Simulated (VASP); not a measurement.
Set up this calculation in VASP 6.6.1, as the native input.

```yaml
Task: relaxation of cell and atoms
Functional: LDA
Potentials_or_basis: VASP PAW LDA potentials, release 64 (Sc_sv, Sn_d, B)
Cutoff: 600 eV
k_mesh: 4 × 4 × 4, shifted
Occupations: methfessel-paxton, width 0.01 eV
Spin: no spin polarisation
Dipole_correction: no
Further_INCAR_settings: ALGO = Normal; EDIFF = 1e-06; IBRION = 2; EDIFFG = -0.01; NSW = 100; ISIF = 3
```

The structure of Sc3SnB lies in POSCAR:

```
Sc3SnB
1.0
    4.5710000000      0.0000000000      0.0000000000
    0.0000000000      4.5710000000      0.0000000000
    0.0000000000      0.0000000000      4.5710000000
Sc Sn B
3 1 1
Direct
    0.0000000000      0.5000000000      0.5000000000
    0.5000000000      0.0000000000      0.5000000000
    0.5000000000      0.5000000000      0.0000000000
    0.0000000000      0.0000000000      0.0000000000
    0.5000000000      0.5000000000      0.5000000000
```

These files were run (other wordings do the same):

INCAR

```
SYSTEM = Sc3SnB
  PREC = Accurate
  ENCUT = 600
  EDIFF = 1E-6
  ISMEAR = 1
  SIGMA = 0.01
  LREAL = .FALSE.
  LASPH = .TRUE.
  NELM = 80
  ALGO = Normal
  ISIF = 3
  LWAVE = .FALSE.
  LCHARG = .FALSE.
  IBRION = 2
  NSW = 100
  EDIFFG = -0.01
```

KPOINTS

```
Automatic mesh
0
Gamma
  4 4 4
  0.5 0.5 0.5
```

Potentials or basis: VASP PAW LDA potentials, release 64 (Sc_sv, Sn_d, B).

Command:

```console
$ cat potpaw_LDA.64/Sc_sv/POTCAR potpaw_LDA.64/Sn_d/POTCAR potpaw_LDA.64/B/POTCAR > POTCAR
$ mpirun -np 1 vasp_std > vasp.out
```

It gave:

```
Relaxed volume                        : 18.91 Å³/atom
Relaxed cell                          : a = 4.556 Å, b = 4.556 Å, c = 4.556 Å, α = 90.00°, β = 90.00°, γ = 90.00°
Space group after relaxing (to 0.1 Å) : Pm-3m (No. 221)
Energy gained by relaxing             : 0.6 meV/atom
Ionic steps                           : 3
Pressure after relaxing               : 0.0 GPa
Band gap on the k mesh                : 0.29 eV
```

Caveat: spin-orbit coupling is left out, which moves the levels of the heavy elements; a shifted mesh leaves out Γ, where band edges can lie.

It took 42 s on 1 thread of Intel(R) Xeon(R) Platinum 8259CL CPU @ 2.50GHz (Skylake/Cascade Lake), on a shared host, peak memory 0.2 GiB.
